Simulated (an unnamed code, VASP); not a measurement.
# Al32HO48 (start site: H_i (bond centre, by O)): VASP beside the unnamed code

Wanted: the spread between two codes on one cell, functional and k mesh. Of the first pair: The structure shown is the start of the unnamed-code relaxation below; VASP solves that cell, so the two are compared at the walk's first step.

Method: plane waves, with VASP 6.6.1 beside it; HSE06, in the unnamed code.

## Step 1: The starting structure

The cell holds 81 atoms: 32 Al, 48 O and 1 H. Its edges and angles: a = 10.278 Å, b = 10.278 Å, c = 10.278 Å, α = 55.3°, β = 55.3°, γ = 55.3°. It derives from Al2O3 (Al2O3 (R-3c)). Nearest the centre at fractional (0.526, 0.352, 0.449): Al2 at 0.84 Å, O61 at 1.04 Å, H81 at 1.70 Å, O42 at 2.12 Å, O59 at 2.18 Å, Al23 at 2.26 Å, O44 at 2.35 Å, O46 at 2.36 Å. The cell carries charge −1.

Structure file:

```cif
data_structure
_symmetry_space_group_name_H-M 'P 1'
_symmetry_Int_Tables_number 1
_cell_length_a 10.2781
_cell_length_b 10.2781
_cell_length_c 10.2781
_cell_angle_alpha 55.345
_cell_angle_beta 55.345
_cell_angle_gamma 55.345
_cell_volume 684.72
loop_
_atom_site_label
_atom_site_type_symbol
_atom_site_fract_x
_atom_site_fract_y
_atom_site_fract_z
_atom_site_occupancy
Al1 Al 0.32755 0.32596 0.32717 1
Al2 Al 0.43571 0.43409 0.43531 1
Al3 Al 0.07424 0.07259 0.07383 1
Al4 Al 0.17614 0.17453 0.17572 1
Al5 Al 0.32371 0.32058 0.82731 1
Al6 Al 0.42739 0.42398 0.92730 1
Al7 Al 0.07446 0.07350 0.57334 1
Al8 Al 0.17675 0.17538 0.67557 1
Al9 Al 0.32215 0.82611 0.32332 1
Al10 Al 0.42562 0.92608 0.42700 1
Al11 Al 0.07511 0.57212 0.07406 1
Al12 Al 0.17698 0.67434 0.17638 1
Al13 Al 0.32402 0.82161 0.82264 1
Al14 Al 0.42627 0.92392 0.92447 1
Al15 Al 0.07228 0.57100 0.57396 1
Al16 Al 0.17227 0.67465 0.67737 1
Al17 Al 0.82774 0.32210 0.32177 1
Al18 Al 0.92770 0.42580 0.42521 1
Al19 Al 0.57371 0.07284 0.07474 1
Al20 Al 0.67596 0.17512 0.17660 1
Al21 Al 0.82300 0.32242 0.82285 1
Al22 Al 0.92486 0.42464 0.92515 1
Al23 Al 0.57434 0.07066 0.57220 1
Al24 Al 0.67779 0.17065 0.67588 1
Al25 Al 0.82324 0.82138 0.32362 1
Al26 Al 0.92553 0.92324 0.42585 1
Al27 Al 0.57259 0.57276 0.07190 1
Al28 Al 0.67630 0.67615 0.17190 1
Al29 Al 0.82386 0.82222 0.82349 1
Al30 Al 0.92575 0.92414 0.92537 1
Al31 Al 0.56432 0.56263 0.56388 1
Al32 Al 0.67243 0.67081 0.67204 1
O33 O 0.22036 0.03055 0.37315 1
O34 O 0.47215 0.12439 0.27942 1
O35 O 0.03216 0.37195 0.21995 1
O36 O 0.37355 0.21875 0.03175 1
O37 O 0.12600 0.27820 0.47176 1
O38 O 0.27981 0.47054 0.12561 1
O39 O 0.22152 0.02700 0.87491 1
O40 O 0.47238 0.12257 0.77737 1
O41 O 0.02445 0.37297 0.72300 1
O42 O 0.37518 0.22138 0.52989 1
O43 O 0.12366 0.27639 0.97299 1
O44 O 0.26126 0.46727 0.63829 1
O45 O 0.22298 0.52865 0.37481 1
O46 O 0.46882 0.63710 0.26090 1
O47 O 0.02861 0.87369 0.22112 1
O48 O 0.37456 0.72179 0.02408 1
O49 O 0.12417 0.77618 0.47198 1
O50 O 0.27800 0.97180 0.12325 1
O51 O 0.22219 0.52599 0.87541 1
O52 O 0.46971 0.62317 0.77661 1
O53 O 0.02659 0.87470 0.72160 1
O54 O 0.36128 0.73709 0.53073 1
O55 O 0.12467 0.77685 0.97099 1
O56 O 0.27659 0.97391 0.62502 1
O57 O 0.72342 0.02282 0.37418 1
O58 O 0.97342 0.12203 0.27760 1
O59 O 0.53028 0.37357 0.22260 1
O60 O 0.87532 0.21988 0.02820 1
O61 O 0.63874 0.25963 0.46844 1
O62 O 0.77780 0.47075 0.12380 1
O63 O 0.72199 0.02497 0.87594 1
O64 O 0.97138 0.12307 0.77807 1
O65 O 0.53115 0.35964 0.73834 1
O66 O 0.87581 0.22056 0.52724 1
O67 O 0.62540 0.27497 0.97515 1
O68 O 0.77701 0.46810 0.62440 1
O69 O 0.73875 0.52950 0.36088 1
O70 O 0.97554 0.62379 0.27618 1
O71 O 0.52763 0.87417 0.22182 1
O72 O 0.87633 0.72036 0.02621 1
O73 O 0.62480 0.77536 0.46933 1
O74 O 0.77846 0.96976 0.12429 1
O75 O 0.72018 0.52620 0.87359 1
O76 O 0.96781 0.62482 0.77926 1
O77 O 0.52783 0.87236 0.71981 1
O78 O 0.87396 0.71857 0.52745 1
O79 O 0.62643 0.77801 0.96746 1
O80 O 0.77964 0.96620 0.62605 1
H81 H 0.50006 0.49830 0.49961 1
```

## Step 2: unnamed code: relaxation, HSE06

The unnamed code runs on its PAW soft_1 files.

The two programs are compared at the cell with which this relaxation starts, whose forces are those of its first step.

The input, input.yaml:

```yaml
crystal:
  checkpoint: "../qm1.relax.run"
  host: checkpoint
total_charge: -1
basis:
  ecutwfc: 420
  xc_grid: 2
hamiltonian:
  xc: hse06
  pseudopotentials: { kind: paw, paw: { folder: soft_1 } }
kpoints:
  mp_grid: { grid: [1, 1, 1] }
scf:
  occupations: { method: fixed }
  max_iter: 60
output:
  forces: true
  charged_corrections:
    epsilon: [3.29, 3.29, 3.26]
    static_epsilon: [9.66, 9.66, 11.75]
    defect_position: [0.525512, 0.351969, 0.449054]
relax:
  f_tol: 0.03
  max_steps: 40
  escape_saddle: false
checkpoint:
  read: "../qm1.relax.run"
  write: "../qm1.hrelax.run"
  compress: false
  write_wavefunctions: true
  write_every: 100000
```

On the command line:

```console
dft run input.yaml --threads 8 --pin off --max-ram 18841MiB --backend cpu --events-out ev --progress --plain --runs-dir out
```

Numbers of over 12 decimals in the logs are rounded to 6 here.

Log:

```text
Warning: checkpoint.read: hamiltonian.xc differs: saved pbesol, current hse06; the SCF iterates under this deck's functional from the saved state
crystal.checkpoint: the structure is that of <dir>, a `relax` run, at its step 14: its result, under pbesol at a charge of -1 e; 81 atoms read, 0 with a starting moment; this deck's functional is hse06; crystal.structure_sha256 for this input is
exact exchange: scf.exx.singularity resolves to wigner_seitz, which cuts the screened interaction at the faces of the exchange supercell's Wigner-Seitz cell, so that each pair interacts once, at the shortest of its separations (the periodic images that this leaves out come, for a point-like exchange hole, to about 0.017 eV on a filled level). The cut falls within the interaction's reach, and what an exchange supercel [...]
Engine: dft, aarch64-unknown-linux-gnu
Pseudopotentials: kind: paw
Pseudopotential: Al, paw, valence charge 3, recommended cutoff 420 eV (normal), soft_1/Al.paw
Pseudopotential: O, paw, valence charge 6, recommended cutoff 420 eV (normal), soft_1/O.paw
Pseudopotential: H, paw, valence charge 1, recommended cutoff 420 eV (normal), soft_1/H.paw
Functional definition: HSE06
  parameter a = 0.25
  parameter omega = 0.11/bohr
  exchange = pbe_x - a*pbe_x_sr(omega) + a*exact_x_sr(omega)
  correlation = pbe_c
davidson cushion auto → on  (no smearing: the cushion is to keep the highest requested band from converging to the state above it; pin scf.eigensolver.cushion to override)
Crystal: 81 atoms, lattice volume = 684.717 Å³
Basis set: ecut = 420 eV, 13355 PW (Γ), exchange–correlation on 144×144×144 points (8 copies of the dense FFT grid, shifted against one another)
Bands: 274, of which v1, the nominal top of the filled ones, is band 193 counted from 1 (192 counted from 0)
Symmetry: 1 space group operations
Space group: P1 (ITA 1), of the structure as read, at distance tolerance 8.8e-5 Å
k-points: 1
Non-local potential: Al, projectors of the file, l = 0: 2, l = 1: 2, l = 2: 1
Non-local potential: O, projectors of the file, l = 0: 2, l = 1: 2, l = 2: 1
Non-local potential: H, projectors of the file, l = 0: 2, l = 1: 1
PAW form: soft (Blöchl's): semilocal exchange-correlation on the pseudo side does not see the compensation charge
PAW frozen core: Al, regenerated for the run's functional, and the local potential with it (the file was generated under x = pbe(κ = 0.804, μ = 0.219515), c = pbe(β = 0.066725))
PAW frozen core: O, regenerated for the run's functional, and the local potential with it (the file was generated under x = pbe(κ = 0.804, μ = 0.219515), c = pbe(β = 0.066725))
PAW one-centre angular grid: Al, 110 points (default); XC on 64 Gauss nodes
PAW one-centre angular grid: O, 110 points (default); XC on 96 Gauss nodes
PAW one-centre angular grid: H, 110 points (default); XC on 64 Gauss nodes
Initial density: read from a saved state, or passed on in memory by an earlier SCF of this step, an earlier step, the calling program or the single point that the run made first
Initial wavefunctions: pseudopotential atomic-orbital guess
Functional: x = pbe(κ = 0.804, μ = 0.219515), c = pbe(β = 0.066725), warm-up for x = pbe(κ = 0.804, μ = 0.219515) + 0.25 (exact − pbe) at short range (hse, ω = 0.207870 Å⁻¹), c = pbe(β = 0.066725); HSE06 as pw.x's `hse` composes it (authors' and Libxc's form: `xc: wpbeh`)
iter 1 solved again at ethr=3.33e-4 eV; its pass at ethr=1.00e-1 eV (dr2=1.29e0 eV) is discarded
SCF iter   1: F=—  HF=-44558.048974 eV  |F-HF|=—  |Δ(HF+E_count)|=         —  Δρ=1.61e-2  dr2=1.32e0  ethr=3.33e-4  ⟨swp⟩=11.0  Hψ=2125  notcnv=0
preconditioner: auto → none  [insulator: Δε(μ)=3.592 eV  Ē_g=17.574 eV  n_scr=174 (ndim 8)  ℏωp=27.9 eV  f_vac=0.000]
SCF iter   2: F=—  HF=-44557.711485 eV  |F-HF|=—  |Δ(HF+E_count)|=   3.37e-1  Δρ=6.20e-3  dr2=1.50e-1  ethr=3.33e-4  ⟨swp⟩=3.0  Hψ=805  notcnv=0
iter 3 solved again at ethr=4.72e-7 eV; its pass at ethr=3.88e-5 eV (dr2=1.82e-3 eV) is discarded
[...]
guard bands above this table: 25 of the run's 274 bands. The solve was not asked for them (output.publish_guard_bands: true or output.eigenvalues: true publishes all)
--- Relaxed structure (5 steps of the walk, 5 accepted, 0 SCFs on fresh bases) ---
  F+E_penalty+E_count = -44569.06676669 eV   max|allowed force component| = 9.108e-3 eV/Å
  atoms:
    - { symbol: Al, position: [0.327814, 0.326195, 0.327420] }
    - { symbol: Al, position: [0.436363, 0.434761, 0.435975] }
    - { symbol: Al, position: [0.074306, 0.072683, 0.073911] }
    - { symbol: Al, position: [0.176145, 0.174520, 0.175748] }
    - { symbol: O, position: [0.220149, 0.030635, 0.373159] }
    - { symbol: O, position: [0.472091, 0.124232, 0.279575] }
    - { symbol: O, position: [0.032263, 0.371929, 0.219751] }
    - { symbol: O, position: [0.373553, 0.218524, 0.031868] }
    - { symbol: O, position: [0.125851, 0.278350, 0.471697] }
    - { symbol: O, position: [0.279971, 0.470471, 0.125456] }
    - { symbol: Al, position: [0.323347, 0.320633, 0.827729] }
    - { symbol: Al, position: [0.427548, 0.424012, 0.926942] }
    - { symbol: Al, position: [0.074447, 0.073732, 0.573341] }
    - { symbol: Al, position: [0.176791, 0.175138, 0.675435] }
    - { symbol: O, position: [0.221350, 0.027214, 0.874909] }
    - { symbol: O, position: [0.472059, 0.122711, 0.777624] }
    - { symbol: O, position: [0.024905, 0.372842, 0.722976] }
    - { symbol: O, position: [0.375156, 0.220785, 0.530142] }
    - { symbol: O, position: [0.123567, 0.276524, 0.972985] }
    - { symbol: O, position: [0.261706, 0.467558, 0.638022] }
    - { symbol: Al, position: [0.322254, 0.826498, 0.322955] }
    - { symbol: Al, position: [0.425632, 0.925716, 0.427151] }
    - { symbol: Al, position: [0.075353, 0.572114, 0.074052] }
    - { symbol: Al, position: [0.176758, 0.674209, 0.176396] }
    - { symbol: O, position: [0.222405, 0.528917, 0.374764] }
    - { symbol: O, position: [0.469172, 0.636801, 0.261314] }
    - { symbol: O, position: [0.028834, 0.873682, 0.220956] }
    - { symbol: O, position: [0.374463, 0.721749, 0.024509] }
    - { symbol: O, position: [0.124335, 0.776393, 0.471666] }
    - { symbol: O, position: [0.278147, 0.971756, 0.123172] }
    - { symbol: Al, position: [0.324160, 0.821579, 0.822838] }
    - { symbol: Al, position: [0.426254, 0.923923, 0.924243] }
    - { symbol: Al, position: [0.072653, 0.570824, 0.573961] }
    - { symbol: Al, position: [0.171870, 0.675020, 0.677340] }
    - { symbol: O, position: [0.221975, 0.526309, 0.875261] }
    - { symbol: O, position: [0.469452, 0.623213, 0.777188] }
    - { symbol: O, position: [0.026613, 0.874802, 0.721449] }
    - { symbol: O, position: [0.361570, 0.736662, 0.530420] }
    - { symbol: O, position: [0.124686, 0.777019, 0.970760] }
    - { symbol: O, position: [0.276619, 0.973465, 0.625133] }
    - { symbol: Al, position: [0.828128, 0.321724, 0.321856] }
    - { symbol: Al, position: [0.927337, 0.425926, 0.425239] }
    - { symbol: Al, position: [0.573736, 0.072825, 0.074959] }
    - { symbol: Al, position: [0.675828, 0.175173, 0.176364] }
[...]
- { symbol: Al, position: [0.823232, 0.322541, 0.822803] }
    - { symbol: Al, position: [0.924639, 0.424633, 0.925148] }
    - { symbol: Al, position: [0.574355, 0.071035, 0.572049] }
    - { symbol: Al, position: [0.677740, 0.170241, 0.676252] }
[...]
- { symbol: Al, position: [0.823198, 0.821612, 0.323766] }
    - { symbol: Al, position: [0.925542, 0.923018, 0.425860] }
    - { symbol: Al, position: [0.572445, 0.572737, 0.072258] }
    - { symbol: Al, position: [0.676643, 0.676117, 0.171474] }
[...]
- { symbol: O, position: [0.624829, 0.775966, 0.469059] }
    - { symbol: O, position: [0.778640, 0.969535, 0.124291] }
    - { symbol: Al, position: [0.823848, 0.822224, 0.823454] }
    - { symbol: Al, position: [0.925685, 0.924063, 0.925290] }
    - { symbol: Al, position: [0.563609, 0.562009, 0.563224] }
    - { symbol: Al, position: [0.672175, 0.670555, 0.671780] }
    - { symbol: O, position: [0.720020, 0.526278, 0.873743] }
    - { symbol: O, position: [0.967732, 0.624815, 0.779448] }
    - { symbol: O, position: [0.527897, 0.872520, 0.719625] }
    - { symbol: O, position: [0.874137, 0.718401, 0.527504] }
    - { symbol: O, position: [0.626438, 0.778221, 0.967337] }
    - { symbol: O, position: [0.779844, 0.966106, 0.626046] }
    - { symbol: H, position: [0.499999, 0.498371, 0.499601] }
```

The job ended after 2.6 min (8 threads of Arm Neoverse V1, shared host; peak memory 1.9 GiB).

## Step 3: VASP: single point, HSE06, start cell, pair 1

The same cell, functional and mesh now go to VASP, with its own data sets.

Lines of VASP's logs that name or quote its potential files are left out.

The run reads the wave functions of an earlier VASP run, which isn't shown here.

The input, INCAR:

```
SYSTEM = Al32HO48
PREC = Accurate
ENCUT = 520
EDIFF = 1E-06
NELM = 100
ISMEAR = 0
SIGMA = 0.01
LREAL = Auto
ALGO = Normal
LHFCALC = .TRUE.
AEXX = 0.25
GGA = PE
HFSCREEN = 0.208
LASPH = .TRUE.
NELECT = 386
NBANDS = 249
PRECFOCK = Fast
LORBIT = 11
LWAVE = .FALSE.
LCHARG = .FALSE.
ISIF = 2
```

The input, POSCAR:

```
Al32HO48
1.0
    4.7733053271      2.7558691155      8.6752450701
   -4.7733053271      2.7558691155      8.6752450701
    0.0000000000     -5.5117382311      8.6752450701
Al O H
32 48 1
Direct
    0.3275519557      0.3259601865      0.3271670122
    0.4357057684      0.4340936779      0.4353068542
    0.0742397387      0.0725920335      0.0738270086
    0.1761367995      0.1745332985      0.1757151469
    0.3237089849      0.3205790783      0.8273149747
    0.4273933140      0.4239778610      0.9273028422
    0.0744616293      0.0735017074      0.5733397446
    0.1767509486      0.1753839713      0.6755744910
    0.3221531637      0.8261108691      0.3233214840
    0.4256242958      0.9260756259      0.4269963429
    0.0751135292      0.5721215430      0.0740643204
    0.1769804724      0.6743354156      0.1763766933
    0.3240180675      0.8216118389      0.8226426740
    0.4262719317      0.9239155638      0.9244729712
    0.0722750569      0.5710038909      0.5739633220
    0.1722688276      0.6746506858      0.6773714886
    0.8277442895      0.3221045211      0.3217723248
    0.9276974690      0.4258039517      0.4252055640
    0.5737130611      0.0728412676      0.0747381477
    0.6759637807      0.1751240405      0.1765970371
    0.8229968491      0.3224242194      0.8228463248
    0.9248632220      0.4246396167      0.9251495591
    0.5743430090      0.0706574421      0.5722023961
    0.6777885926      0.1706540529      0.6758765977
    0.8232415113      0.8213832602      0.3236197982
    0.9255349305      0.9232375706      0.4258509637
    0.5725893461      0.5727592493      0.0718959798
    0.6763006630      0.6761515001      0.1719009697
    0.8238604165      0.8222213007      0.8234899003
    0.9257515518      0.9241396709      0.9253661683
    0.5643192405      0.5626342446      0.5638815151
    0.6724298374      0.6708135570      0.6720400770
    0.2203604417      0.0305485739      0.3731455161
    0.4721513348      0.1243933587      0.2794207621
    0.0321638983      0.3719462689      0.2199481685
    0.3735529780      0.2187478798      0.0317461813
    0.1260041142      0.2782013759      0.4717612335
    0.2798135675      0.4705426195      0.1256054646
    0.2215214895      0.0269954878      0.8749053493
    0.4723831029      0.1225730896      0.7773682668
    0.0244535723      0.3729745418      0.7230032883
    0.3751818464      0.2213762652      0.5298885675
    0.1236637096      0.2763924688      0.9729924103
    0.2612649039      0.4672712104      0.6382883275
    0.2229789250      0.5286543218      0.3748073230
    0.4688174455      0.6370983211      0.2609021048
    0.0286085183      0.8736866609      0.2211156202
    0.3745645000      0.7217853221      0.0240843467
    0.1241681319      0.7761788010      0.4719772958
    0.2779988084      0.9717970829      0.1232503920
    0.2221940789      0.5259890177      0.8754078090
    0.4697118123      0.6231746540      0.7766061957
    0.0265927430      0.8747002330      0.7216011193
    0.3612798278      0.7370923680      0.5307347499
    0.1246728839      0.7768536657      0.9709908109
    0.2765917171      0.9739133364      0.6250177551
    0.7234161306      0.0228217268      0.3741837470
    0.9734188106      0.1220276421      0.2776006375
    0.5302803370      0.3735700600      0.2226013541
    0.8753228498      0.2198829008      0.0282006686
    0.6387378237      0.2596309206      0.4684403665
    0.7778008554      0.4707505203      0.1237963682
    0.7219857955      0.0249687869      0.8759354784
    0.9713751512      0.1230747131      0.7780740666
    0.5311528625      0.3596442444      0.7383368122
    0.8758060711      0.2205569752      0.5272360436
    0.6253959866      0.2749744474      0.9751531815
    0.7770053127      0.4680988216      0.6243986715
    0.7387498207      0.5294958695      0.3608832722
    0.9755390555      0.6237913912      0.2761799127
    0.5276257084      0.8741681746      0.2218203073
    0.8763257082      0.7203645976      0.0262059798
    0.6247986704      0.7753633108      0.4693271074
    0.7784558650      0.9697551717      0.1242883415
    0.7201805821      0.5262043043      0.8735887687
    0.9678128504      0.6248161452      0.7792558139
    0.5278255010      0.8723597152      0.7198078042
    0.8739610375      0.7185703911      0.5274457998
    0.6264344220      0.7780082163      0.9674626893
    0.7796396266      0.9661971457      0.6260465386
    0.5000647407      0.4983030684      0.4996055501
```

The input, KPOINTS:

```
Automatic mesh
0
Gamma
1 1 1
0 0 0
```

The projector-augmented-wave data sets are Al, O and H (PBE family, release 64).

On the command line:

```console
export OMP_NUM_THREADS=3
mpirun -np 1 vasp_gam
```

Log:

```text
[banner, memory and clock lines left out]
running    1 mpi-ranks, on    1 nodes
[...]
Offloading initialized ...    1 GPUs detected
[...]
LDA part: xc-table for (Slater+PW92), standard interpolation
 found WAVECAR, reading the header
 POSCAR, INCAR and KPOINTS ok, starting setup
[...]
reading WAVECAR
 the WAVECAR file was read successfully
 initial charge from wavefunction
 entering main loop
       N       E                     dE             d eps       ncg     rms          rms(c)
DAV:   1    -0.712800079265E+03   -0.71280E+03   -0.17456E+01   604   0.868E+00    0.393E+01
DAV:   2    -0.712926953021E+03   -0.12687E+00   -0.49404E-01   660   0.150E+00    0.291E+01
DAV:   3    -0.712897255547E+03    0.29697E-01   -0.24766E-02   588   0.319E-01    0.184E+01
DAV:   4    -0.712888398176E+03    0.88574E-02   -0.56970E-03   564   0.151E-01    0.111E+01
[...]
DAV:  10    -0.712883938845E+03    0.82697E-05   -0.46923E-06   524   0.564E-03    0.426E-01
DAV:  11    -0.712883937189E+03    0.16558E-05   -0.17761E-06   396   0.382E-03    0.248E-01
DAV:  12    -0.712883937441E+03   -0.25204E-06   -0.79778E-07   348   0.260E-03
   1 F= -.71288394E+03 E0= -.71288394E+03  d E =-.112273E-13
```

Hardware: 1 × NVIDIA H100 80GB HBM3 (shared with other runs) with 1 MPI rank × 3 threads of AMD EPYC 7R13 (Zen 3), shared host.

Parts of OUTCAR (step 3):

```text
  FREE ENERGIE OF THE ION-ELECTRON SYSTEM (eV)
  ---------------------------------------------------
  free  energy   TOTEN  =      -712.8839374409 eV

  energy  without entropy=     -712.8839374409  energy(sigma->0) =     -712.88393744
```

The cell is charged against a uniform background. The k-mesh is coarse for exact exchange; levels may shift by about 0.1 eV on a finer one. The PAW data sets were made with PBE, which is usual practice but a small mismatch for other functionals.

## Step 4: Differences

Known differences besides the potentials themselves: exact exchange at q = 0 is treated differently, which shows on coarse meshes; VASP keeps PBE cores, the unnamed code makes them for the functional; fixed occupations in the unnamed code, narrow Gaussian smearing in VASP; the cutoff is 420 eV in the unnamed code and 520 eV in VASP (PREC = Accurate, projectors in real space); VASP takes a coarser grid for exact exchange (PRECFOCK = Fast). Total energies have different zeros and are not compared.

Forces on 10 of the 81 atoms, those with the largest forces and the largest differences (eV/Å; atoms numbered as in POSCAR):

| atom | unnamed code x, y, z | VASP x, y, z |
| --- | --- | --- |
| Al2 | 0.004, 0.000, 0.159 | 0.004, -0.001, 0.162 |
| Al7 | -0.002, 0.004, 0.013 | 0.000, 0.002, -0.015 |
| Al19 | 0.000, -0.002, 0.013 | -0.002, 0.003, -0.015 |
| Al20 | -0.020, 0.004, -0.025 | -0.016, 0.004, 0.003 |
| Al31 | -0.005, -0.002, -0.157 | -0.007, -0.002, -0.158 |
| O45 | -0.064, -0.001, -0.043 | -0.069, -0.003, -0.038 |
| O52 | -0.030, -0.056, 0.044 | -0.030, -0.065, 0.038 |
| O59 | 0.028, 0.056, -0.042 | 0.031, 0.063, -0.036 |
| O68 | 0.062, 0.003, 0.042 | 0.068, 0.006, 0.037 |
| O73 | -0.033, 0.055, 0.044 | -0.038, 0.060, 0.037 |

The forces differ by 10 meV/Å r.m.s., which is 34.9 % of the r.m.s. force of 0.030 eV/Å (both taken over all components). VASP's last cycles still show a density residual of 2e-02, so its state may not be settled. The cell carries a charge of -1 e against a uniform background, so its pressure also hangs on how the neutralising background is counted, and in a defect's cell a gap may be the spacing between its levels.

## Step 5: unnamed code: relaxation, HSE06

This run makes the geometry at which the two programs are then compared.

The structure compared here is the end of the unnamed-code relaxation.

This is the run of step 2 again, met here at its other cell.

(Part 1 of 2 ends here.)

[Lines on the potential files, build, host, timing and source positions are cut from VASP's logs without a mark.]

[Logs are printed without paths, hosts, clocks, repeated set-up lines and the standing remarks that a program may print on its own settings, such as how far it seeks lower states.]

[Hosts, paths, dates, database ids (printed as entryN), source tags and the programs' standing remarks are cut or masked in the printed files.]

[VASP runs that did not converge can be left out without a line of their own.]
